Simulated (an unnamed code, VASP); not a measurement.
# SrHI: VASP beside the unnamed code

One calculation is typed for both programs; each brings its own data sets and cutoff. How far apart do they land?

Main program and level: unnamed code; plane waves, with VASP 6.6.1 beside it; single point at LDA.

### Step 1. The structure

Symmetry: P4/nmm, No. 129, tetragonal system. Conventional cell: a = 4.371 Å, b = 4.371 Å, c = 8.450 Å, α = 90.00°, β = 90.00°, γ = 90.00°. I has 6 Sr at 3.43 to 4.40 Å and 4 H at 3.52 Å nearest. Nearest to Sr lie 4 H at 2.54 Å and 6 I at 3.43 to 4.40 Å and 8 Sr at 4.02 to 4.37 Å. Nearest to H lie 4 Sr at 2.54 Å. Farther neighbours and most contacts between anions are not listed.

### Step 2. VASP: single point, LDA

With cell and atoms fixed, the geometry can't cause a difference; cores, projectors, grids and the points listed under the comparison can.

Lines of VASP's logs that name or quote its potential files are left out.

File INCAR:

```
SYSTEM = SrHI
PREC = Accurate
ENCUT = 400
EDIFF = 1E-05
NELM = 100
ISMEAR = 0
SIGMA = 0.05
LREAL = Auto
ALGO = Fast
GGA = CA
NBANDS = 96
LWAVE = .FALSE.
LCHARG = .FALSE.
NCORE = 8
ICORELEVEL = 1
```

File POSCAR:

```
SrHI
1.0
    8.7420000000      0.0000000000      0.0000000000
    0.0000000000      8.7420000000      0.0000000000
    0.0000000000      0.0000000000      8.4500000000
I I Sr H
1 7 8 8
Direct
    0.0000000000      0.2500000000      0.6727859425
    0.0000000000      0.7500000000      0.6727859425
    0.5000000000      0.2500000000      0.6727859425
    0.5000000000      0.7500000000      0.6727859425
    0.2500000000      0.0000000000      0.3272140575
    0.2500000000      0.5000000000      0.3272140575
    0.7500000000      0.0000000000      0.3272140575
    0.7500000000      0.5000000000      0.3272140575
    0.0000000000      0.2500000000      0.1521436909
    0.0000000000      0.7500000000      0.1521436909
    0.5000000000      0.2500000000      0.1521436909
    0.5000000000      0.7500000000      0.1521436909
    0.2500000000      0.0000000000      0.8478563091
    0.2500000000      0.5000000000      0.8478563091
    0.7500000000      0.0000000000      0.8478563091
    0.7500000000      0.5000000000      0.8478563091
    0.0000000000      0.0000000000      0.0000000000
    0.0000000000      0.5000000000      0.0000000000
    0.5000000000      0.0000000000      0.0000000000
    0.5000000000      0.5000000000      0.0000000000
    0.2500000000      0.2500000000      0.0000000000
    0.2500000000      0.7500000000      0.0000000000
    0.7500000000      0.2500000000      0.0000000000
    0.7500000000      0.7500000000      0.0000000000
```

File KPOINTS:

```
Automatic mesh
0
Gamma
2 2 3
0 0 0
```

Potentials, in the order of the species: I, I, Sr_sv and H (PBE family, release 64).

Launch:

```console
mpirun -np 8 vasp_std
```

Numbers of over 12 decimals in the logs are rounded to 6 here.

The log of the run:

```text
[banner, memory and clock lines left out]
running    8 mpi-ranks, on    1 nodes
 distrk:  each k-point on    8 cores,    1 groups
 distr:  one band on    8 cores,    1 groups

 POSCAR found type information on POSCAR I I SrH
 POSCAR found :  4 types and      24 ions
|                                                                             |
|           W    W    AA    RRRRR   N    N  II  N    N   GGGG   !!!           |
|           W    W   A  A   R    R  NN   N  II  NN   N  G    G  !!!           |
|           W    W  A    A  R    R  N N  N  II  N N  N  G       !!!           |
|           W WW W  AAAAAA  RRRRR   N  N N  II  N  N N  G  GGG   !            |
|           WW  WW  A    A  R   R   N   NN  II  N   NN  G    G                |
|           W    W  A    A  R    R  N    N  II  N    N   GGGG   !!!           |
|                                                                             |
|     For optimal performance we recommend to set                             |
|       NCORE = 2 up to number-of-cores-per-socket                            |
|     NCORE specifies how many cores store one orbital (NPAR=cpu/NCORE).      |
|     This setting can greatly improve the performance of VASP for DFT.       |
|     The default, NCORE=1 might be grossly inefficient on modern             |
|     multi-core architectures or massively parallel machines. Do your        |
|     Unfortunately you need to use the default for GW and RPA                |
|     calculations (for HF NCORE is supported but not extensively tested      |
|     yet).                                                                   |
|                                                                             |

|                                                                             |
|               ----> ADVICE to this user running VASP <----                  |
|                                                                             |
|     You enforced a specific xc type in the INCAR file but a different       |
|     [... a line on the potential file left out ...]
|     I HOPE YOU KNOW WHAT YOU ARE DOING!                                     |
|                                                                             |

 LDA part: xc-table for (Slater(with rela. corr.)+CA(PZ))
 , standard interpolation
 POSCAR, INCAR and KPOINTS ok, starting setup
 FFT: planning ... GRIDC
 FFT: planning ... GRID_SOFT
 FFT: planning ... GRID
 WAVECAR not read
 entering main loop
       N       E                     dE             d eps       ncg     rms          rms(c)
DAV:   1     0.826883984180E+03    0.82688E+03   -0.53685E+04  1152   0.105E+03
DAV:   2    -0.856313325426E+01   -0.83545E+03   -0.80199E+03  1400   0.261E+02
DAV:   3    -0.870460539138E+02   -0.78483E+02   -0.78092E+02  1488   0.659E+01
DAV:   4    -0.917708339357E+02   -0.47248E+01   -0.47126E+01  1840   0.162E+01
DAV:   5    -0.920561938285E+02   -0.28536E+00   -0.28531E+00  1752   0.284E+00    0.467E+01
RMM:   6    -0.882950890746E+02    0.37611E+01   -0.41661E+00  1311   0.338E+00    0.278E+01
RMM:   7    -0.873479191547E+02    0.94717E+00   -0.11517E+01  1642   0.509E+00    0.430E+00
RMM:   8    -0.873292626362E+02    0.18657E-01   -0.70596E-01  1819   0.166E+00    0.299E+00
RMM:   9    -0.872535576282E+02    0.75705E-01   -0.20530E-01  1820   0.797E-01    0.279E+00
RMM:  10    -0.872432142584E+02    0.10343E-01   -0.27061E-01  1597   0.893E-01    0.158E+00
RMM:  11    -0.872371247369E+02    0.60895E-02   -0.46907E-02  1765   0.430E-01    0.479E-01
RMM:  12    -0.872409516858E+02   -0.38269E-02   -0.33919E-02  1864   0.352E-01    0.780E-01
RMM:  13    -0.872395095510E+02    0.14421E-02   -0.14125E-02  1792   0.240E-01    0.212E-01
RMM:  14    -0.872399603235E+02   -0.45077E-03   -0.47532E-03  2088   0.120E-01    0.213E-01
RMM:  15    -0.872401231417E+02   -0.16282E-03   -0.15711E-03  2023   0.707E-02    0.202E-01
RMM:  16    -0.872401702654E+02   -0.47124E-04   -0.76410E-04  1974   0.673E-02    0.717E-02
RMM:  17    -0.872401981470E+02   -0.27882E-04   -0.37887E-04  1827   0.410E-02    0.429E-02
RMM:  18    -0.872402173557E+02   -0.19209E-04   -0.23355E-04  1678   0.278E-02    0.320E-02
RMM:  19    -0.872402302081E+02   -0.12852E-04   -0.11674E-04  1519   0.196E-02    0.396E-02
RMM:  20    -0.872402359361E+02   -0.57280E-05   -0.56465E-05  1332   0.151E-02
   1 F= -.87240236E+02 E0= -.87240236E+02  d E =-.778801E-18
```

Hardware: 8 MPI ranks of Intel Xeon Platinum 8488C (Sapphire Rapids), shared host.

Parts of OUTCAR (step 2):

```text
ion  position               nearest neighbor table
   1  0.000  0.250  0.673-  13 3.43  14 3.43  15 3.43  16 3.43   9 4.05
   2  0.000  0.750  0.673-  13 3.43  14 3.43  15 3.43  16 3.43  10 4.05
   3  0.500  0.250  0.673-  13 3.43  14 3.43  15 3.43  16 3.43  11 4.05
   4  0.500  0.750  0.673-  13 3.43  14 3.43  15 3.43  16 3.43  12 4.05
   5  0.250  0.000  0.327-   9 3.43  10 3.43  11 3.43  12 3.43  13 4.05
   6  0.250  0.500  0.327-   9 3.43  10 3.43  11 3.43  12 3.43  14 4.05
   7  0.750  0.000  0.327-   9 3.43  10 3.43  11 3.43  12 3.43  15 4.05
   8  0.750  0.500  0.327-   9 3.43  10 3.43  11 3.43  12 3.43  16 4.05
   9  0.000  0.250  0.152-  17 2.54  18 2.54  21 2.54  23 2.54   5 3.43   6 3.43   7 3.43   8 3.43
                            13 4.02  14 4.02  15 4.02  16 4.02   1 4.05  10 4.37  11 4.37  10 4.37
  10  0.000  0.750  0.152-  17 2.54  18 2.54  22 2.54  24 2.54   5 3.43   6 3.43   7 3.43   8 3.43
                            13 4.02  14 4.02  15 4.02  16 4.02   2 4.05   9 4.37  12 4.37   9 4.37
  11  0.500  0.250  0.152-  19 2.54  20 2.54  21 2.54  23 2.54   5 3.43   6 3.43   7 3.43   8 3.43
                            13 4.02  14 4.02  15 4.02  16 4.02   3 4.05   9 4.37  12 4.37  12 4.37
  12  0.500  0.750  0.152-  19 2.54  20 2.54  22 2.54  24 2.54   5 3.43   6 3.43   7 3.43   8 3.43
                            13 4.02  14 4.02  15 4.02  16 4.02   4 4.05  10 4.37  11 4.37  11 4.37
  13  0.250  0.000  0.848-  17 2.54  19 2.54  21 2.54  22 2.54   1 3.43   2 3.43   3 3.43   4 3.43
                             9 4.02  10 4.02  11 4.02  12 4.02   5 4.05  14 4.37  15 4.37  14 4.37
  14  0.250  0.500  0.848-  18 2.54  20 2.54  21 2.54  22 2.54   1 3.43   2 3.43   3 3.43   4 3.43
                             9 4.02  10 4.02  11 4.02  12 4.02   6 4.05  13 4.37  16 4.37  13 4.37
  15  0.750  0.000  0.848-  17 2.54  19 2.54  23 2.54  24 2.54   1 3.43   2 3.43   3 3.43   4 3.43
                             9 4.02  10 4.02  11 4.02  12 4.02   7 4.05  13 4.37  16 4.37  16 4.37
  16  0.750  0.500  0.848-  18 2.54  20 2.54  23 2.54  24 2.54   1 3.43   2 3.43   3 3.43   4 3.43
                             9 4.02  10 4.02  11 4.02  12 4.02   8 4.05  14 4.37  15 4.37  15 4.37
  17  0.000  0.000  0.000-   9 2.54  10 2.54  13 2.54  15 2.54
  18  0.000  0.500  0.000-   9 2.54  10 2.54  14 2.54  16 2.54
  19  0.500  0.000  0.000-  11 2.54  12 2.54  13 2.54  15 2.54
  20  0.500  0.500  0.000-  11 2.54  12 2.54  14 2.54  16 2.54
  21  0.250  0.250  0.000-   9 2.54  11 2.54  13 2.54  14 2.54
  22  0.250  0.750  0.000-  10 2.54  12 2.54  13 2.54  14 2.54
  23  0.750  0.250  0.000-   9 2.54  11 2.54  15 2.54  16 2.54
  24  0.750  0.750  0.000-  10 2.54  12 2.54  15 2.54  16 2.54

  LATTYP: Found a simple tetragonal cell.
 ALAT       =     8.7420000000
 C/A-ratio  =     0.9665980325

 Subroutine GETGRP returns: Found  8 space group operations
 (whereof  2 operations were pure point group operations)

The static configuration has the point symmetry C_1h.
 The point group associated with its full space group is C_4v.

 Found      6 irreducible k-points:

   k-points           NKPTS =      6   k-points in BZ     NKDIM =      6   number of bands    NBANDS=     96

   dimension x,y,z NGX =    60 NGY =   60 NGZ =   56
   dimension x,y,z NGXF=   120 NGYF=  120 NGZF=  112

   ENCUT  =  400.0 eV  29.40 Ry    5.42 a.u.  14.26 14.26 13.78*2*pi/ulx,y,z

   NELECT =     144.0000    total number of electrons

 k-points in reciprocal lattice and weights: Automatic mesh
   0.00000000  0.00000000  0.00000000       0.083
   0.50000000  0.00000000  0.00000000       0.167
   0.50000000  0.50000000  0.00000000       0.083
   0.00000000  0.00000000  0.33333333       0.167
   0.50000000  0.00000000  0.33333333       0.333
   0.50000000  0.50000000  0.33333333       0.167

 the core state eigenenergies are
   1-  1s -32967.8364  2s  -5086.0426  2p  -4563.4575  3s  -1019.7635  3p   -850.5081
       3d   -597.2437  4s   -172.1286  4p   -119.1196  4d    -41.9003
   2-  1s -32967.8364  2s  -5086.0426  2p  -4563.4575  3s  -1019.7635  3p   -850.5081
       3d   -597.2437  4s   -172.1286  4p   -119.1196  4d    -41.9003
   3-  1s -32967.8364  2s  -5086.0426  2p  -4563.4575  3s  -1019.7635  3p   -850.5081
       3d   -597.2437  4s   -172.1286  4p   -119.1196  4d    -41.9003
   4-  1s -32967.8364  2s  -5086.0427  2p  -4563.4575  3s  -1019.7635  3p   -850.5081
       3d   -597.2437  4s   -172.1286  4p   -119.1196  4d    -41.9003
   5-  1s -32967.8364  2s  -5086.0426  2p  -4563.4575  3s  -1019.7635  3p   -850.5081
       3d   -597.2437  4s   -172.1286  4p   -119.1196  4d    -41.9003
   6-  1s -32967.8364  2s  -5086.0426  2p  -4563.4575  3s  -1019.7635  3p   -850.5081
       3d   -597.2437  4s   -172.1286  4p   -119.1196  4d    -41.9003
   7-  1s -32967.8364  2s  -5086.0426  2p  -4563.4575  3s  -1019.7635  3p   -850.5081
       3d   -597.2437  4s   -172.1286  4p   -119.1196  4d    -41.9003
   8-  1s -32967.8364  2s  -5086.0426  2p  -4563.4575  3s  -1019.7635  3p   -850.5081
       3d   -597.2437  4s   -172.1286  4p   -119.1196  4d    -41.9003
   9-  1s -15926.6056  2s  -2149.1650  2p  -1908.5568  3s   -325.1714  3p   -247.5415
       3d   -119.4376
  10-  1s -15926.6055  2s  -2149.1649  2p  -1908.5567  3s   -325.1714  3p   -247.5415
       3d   -119.4375
  11-  1s -15926.6055  2s  -2149.1649  2p  -1908.5567  3s   -325.1714  3p   -247.5415
       3d   -119.4375
  12-  1s -15926.6055  2s  -2149.1649  2p  -1908.5567  3s   -325.1714  3p   -247.5415
       3d   -119.4375
  13-  1s -15926.6056  2s  -2149.1649  2p  -1908.5567  3s   -325.1714  3p   -247.5415
       3d   -119.4375
  14-  1s -15926.6056  2s  -2149.1649  2p  -1908.5567  3s   -325.1714  3p   -247.5415
       3d   -119.4375
  15-  1s -15926.6056  2s  -2149.1649  2p  -1908.5567  3s   -325.1714  3p   -247.5415
       3d   -119.4375
  16-  1s -15926.6056  2s  -2149.1649  2p  -1908.5567  3s   -325.1714  3p   -247.5415
       3d   -119.4375
  17-
  18-
  19-
  20-
  21-
  22-
  23-
  24-

 E-fermi :   1.8730

 k-point     1 :       0.0000    0.0000    0.0000
  band No.  band energies     occupation
    ...
     68       0.8722      2.00000
     69       1.2723      2.00000
     70       1.2723      2.00000
     71       1.2723      2.00000
     72       1.2723      2.00000
     73       4.6409      0.00000
     74       4.6409      0.00000
     75       5.0447      0.00000
     76       5.2195      0.00000
     77       5.4338      0.00000
    ...

 k-point     2 :       0.5000    0.0000    0.0000
  band No.  band energies     occupation
    ...
     68       0.8302      2.00000
     69       0.9295      2.00000
     70       0.9295      2.00000
     71       1.3258      2.00000
     72       1.3258      2.00000
     73       5.1081      0.00000
     74       5.1081      0.00000
     75       5.3096      0.00000
     76       5.3096      0.00000
     77       5.3096      0.00000
    ...

 k-point     3 :       0.5000    0.5000    0.0000
  band No.  band energies     occupation
    ...
     68       0.5782      2.00000
     69       1.2078      2.00000
     70       1.2079      2.00000
     71       1.2079      2.00000
     72       1.2079      2.00000
     73       5.5117      0.00000
     74       5.5117      0.00000
     75       5.5117      0.00000
     76       5.5117      0.00000
     77       5.5173      0.00000
    ...

  Total      -13.6043319    -13.6043319     -9.3163954      0.0000000      0.0000000      0.0000000
  in kB      -33.7527752    -33.7527752    -23.1142700      0.0000000      0.0000000      0.0000000
  external PRESSURE =     -30.2066068 kB  Pullay stress =       0.0000000 kB

  energy-cutoff  :      400.00
  volume of cell :      645.77
      direct lattice vectors                 reciprocal lattice vectors
     8.742000000  0.000000000  0.000000000     0.114390300  0.000000000  0.000000000
     0.000000000  8.742000000  0.000000000     0.000000000  0.114390300  0.000000000
     0.000000000  0.000000000  8.450000000     0.000000000  0.000000000  0.118343195

 POSITION                                       TOTAL-FORCE (eV/Angst)
 -----------------------------------------------------------------------------------
      0.00000      2.18550      5.68504         0.000000      0.000000      0.145603
      0.00000      6.55650      5.68504         0.000000      0.000000      0.145606
      4.37100      2.18550      5.68504         0.000000      0.000000      0.145606
      4.37100      6.55650      5.68504         0.000000      0.000000      0.145540
      2.18550      0.00000      2.76496         0.000002     -0.000002     -0.145546
      2.18550      4.37100      2.76496         0.000002      0.000002     -0.145546
      6.55650      0.00000      2.76496        -0.000002     -0.000002     -0.145546
      6.55650      4.37100      2.76496        -0.000002      0.000002     -0.145546
      0.00000      2.18550      1.28561         0.000000      0.000000     -0.023475
      0.00000      6.55650      1.28561         0.000000      0.000000     -0.023413
      4.37100      2.18550      1.28561         0.000000      0.000000     -0.023413
      4.37100      6.55650      1.28561         0.000000      0.000000     -0.023463
      2.18550      0.00000      7.16439         0.000021     -0.000021      0.023383
      2.18550      4.37100      7.16439         0.000021      0.000021      0.023383
      6.55650      0.00000      7.16439        -0.000021     -0.000021      0.023383
      6.55650      4.37100      7.16439        -0.000021      0.000021      0.023383
      0.00000      0.00000      0.00000         0.000000      0.000009      0.000009
      0.00000      4.37100      0.00000         0.000000     -0.000009      0.000009
      4.37100      0.00000      0.00000         0.000000      0.000016      0.000007
      4.37100      4.37100      0.00000         0.000000     -0.000016      0.000007
      2.18550      2.18550      0.00000        -0.000009      0.000000      0.000009
      2.18550      6.55650      0.00000        -0.000016      0.000000      0.000007
      6.55650      2.18550      0.00000         0.000009      0.000000      0.000009
      6.55650      6.55650      0.00000         0.000016      0.000000      0.000007
 -----------------------------------------------------------------------------------
    total drift:                                0.000000      0.000000     -0.000289

  FREE ENERGIE OF THE ION-ELECTRON SYSTEM (eV)
  ---------------------------------------------------
  free  energy   TOTEN  =       -87.2402359361 eV

  energy  without entropy=      -87.2402359361  energy(sigma->0) =      -87.24023594

[... 3 further parts left out ...]
```

The run ends at a pressure of -3.02 GPa, with forces up to 0.15 eV/Å.

[end of part 1 of 2]

[Lines on the potential files, build, host, timing and source positions are cut from VASP's logs without a mark.]

[Logs are printed without paths, hosts, clocks, repeated set-up lines and the standing remarks that a program may print on its own settings, such as how far it seeks lower states.]

[Hosts, paths, dates, database ids (printed as entryN), source tags and the programs' standing remarks are cut or masked in the printed files.]
